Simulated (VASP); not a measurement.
Energy against volume of Sn (diamond). Level of theory: SCAN meta-GGA, VASP's PBE PAW potentials (set 64) (plane waves; VASP).

```tsv
V (Å³/atom)	E (eV/atom)
33.109	-35.87032
34.166	-35.88285
35.222	-35.88630
36.279	-35.88225
37.336	-35.87123
```

Task: Fit a third-order Birch-Murnaghan equation of state.

Result: 
```json
{
 "volume_per_atom": "35.16 Å³/atom",
 "bulk_modulus": "394 kbar",
 "pressure_derivative_of_the_bulk_modulus": "3.56",
 "lattice_constant_a": "6.552 Å"
}
```

Measured: bulk modulus 42.8 GPa at 0 K (computed value off by -7.9 %), as given by Daniel Mejia-Rodriguez et al., Physical Review B (2018), arXiv:1807.09216 [0 K value with the zero-point phonon effect removed]; a 6.477 Å at 0 K (computed value off by +1.2 %), as given by Daniel Mejia-Rodriguez et al., Physical Review B (2018), arXiv:1807.09216 [static lattice: zero-point anharmonic expansion removed].

The compound is Sn in the diamond structure, grey tin, stable below 13 °C. It was relaxed first.
